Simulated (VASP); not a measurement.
Zn3P: single point with PBE

Crystal: Zn3P.

```xyz
4
Lattice="3.9755 0.0000 0.0000 0.0000 3.9755 0.0000 0.0000 0.0000 3.9755" Properties=species:S:1:pos:R:3 pbc="T T T"
Zn    0.0000    1.9878    1.9878
Zn    1.9878    0.0000    1.9878
Zn    1.9878    1.9878    0.0000
P     0.2250    0.0000    0.0000
```

The cell comes from a database or a generator and needn't be the stable form of this composition.

The cell isn't the ideal one: one atom moved.

```json
{"Program": "VASP 6.6.1", "Task": "single point", "Functional": "PBE", "Potentials or basis": "VASP PAW PBE potentials, release 64 (Zn, P)", "Cutoff": "520 eV", "k mesh": "10 × 10 × 10", "Occupations": "gaussian, width 0.1 eV", "Spin": "no spin polarisation", "Dipole correction": "no", "Further INCAR settings": "ALGO = Fast; EDIFF = 1e-06; NBANDS = 28"}
```

- Pressure: 0.2 GPa
- Largest force: 0.353 eV/Å
- Band gap on the k mesh: none (metal or under the smearing width)

Forces in eV/Å, atoms in the order of the input:
```
Zn  -0.353  0.000  0.000
Zn   0.139  0.000  0.000
Zn   0.139  0.000  0.000
P    0.074  0.000  0.000
```

Stress tensor (GPa, compression positive):
```
 0.73  0.00  0.00
 0.00 -0.08  0.00
 0.00  0.00 -0.08
```

Levels at points of the mesh, in eV from the Fermi level:
```tsv
k point	band 18	band 19	band 20	band 21	band 22	band 23
(0.00, 0.00, 0.00)	-3.30	-3.30	-3.12	0.50	0.57	4.38
(0.50, 0.00, 0.00)	-1.83	-1.66	-1.66	1.09	1.39	1.39
(0.00, 0.50, 0.00)	-1.97	-1.63	-1.43	0.68	1.31	1.79
(0.50, 0.50, 0.00)	-5.56	-5.12	-0.67	1.37	2.88	2.93
(0.00, 0.50, 0.50)	-5.61	-5.35	-0.79	1.74	2.80	2.80
(0.50, 0.50, 0.50)	-5.00	-4.87	-3.00	-2.17	-2.17	-2.16
```

It took 88 s on 1 thread of Intel(R) Xeon(R) 6975P-C (Granite Rapids), with other jobs on the host, peak memory 0.29 GiB.
